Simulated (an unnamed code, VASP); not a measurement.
# Two plane-wave programs on Sc2AsP

```xyz
4
Lattice="4.1271 0.0000 0.0000 0.0000 4.1271 0.0000 0.0000 0.0000 5.9320" Properties=species:S:1:pos:R:3 pbc="T T T"
Sc    2.0635    0.0000    4.4234
Sc    0.0000    2.0635    1.5086
P     0.0000    0.0000    0.0000
As    2.0635    2.0635    2.9660
```

Alike in both runs: task single point; functional PBE; k mesh 8 × 8 × 6; occupations gaussian, width 0.02 eV; no spin polarisation.

|  | VASP | unnamed code |
| --- | --- | --- |
| version | VASP 6.6.1 | unnamed code |
| potentials or method | VASP PAW PBE potentials, release 64 (Sc_sv, P, As) | scalar-relativistic, plane waves, PAW |
| plane-wave cutoff (eV) | 520 | 420 |
| valence electrons in the cell | 32 | 42 |

|  | VASP | unnamed code | unnamed code less VASP |
| --- | --- | --- | --- |
| gap on the k mesh at the Fermi level (eV) | 1.42 | 1.43 | +0.010 |
| least direct gap on the mesh (eV) | 1.43 | 1.43 | +0.009 |
| pressure (GPa) | 5.7 | 5.4 | -0.22 |
| largest component of the traceless stress (GPa) | 0.15 | 0.15 | 0.000 |
| rms of the force components (eV/Å) | 0.443 | 0.435 | -0.0077 |

Atom by atom the forces differ by 0.008 eV/Å (rms over components). The functional is the same, so the differences come from potentials, cutoffs and numerics. The two sets of potentials don't hold the same shells in valence.

Caveats: forces of over 1 eV/Å show positions far from the minimum, so gaps and moduli don't describe the material at rest. A k mesh can miss the band edges.

Cost of the runs:

- unnamed code: 36 s of wall time on 1 thread (processor not recorded), started by `dft run input.yaml --threads 1 --pin off --max-ram 1331MiB --backend cpu --events-out ev --progress --plain --runs-dir out`.

Each time is that of a single run on a shared host, so it is rough. A run may also have computed things that aren't shown. The unnamed code was a development build. These times show the scale of the cost.
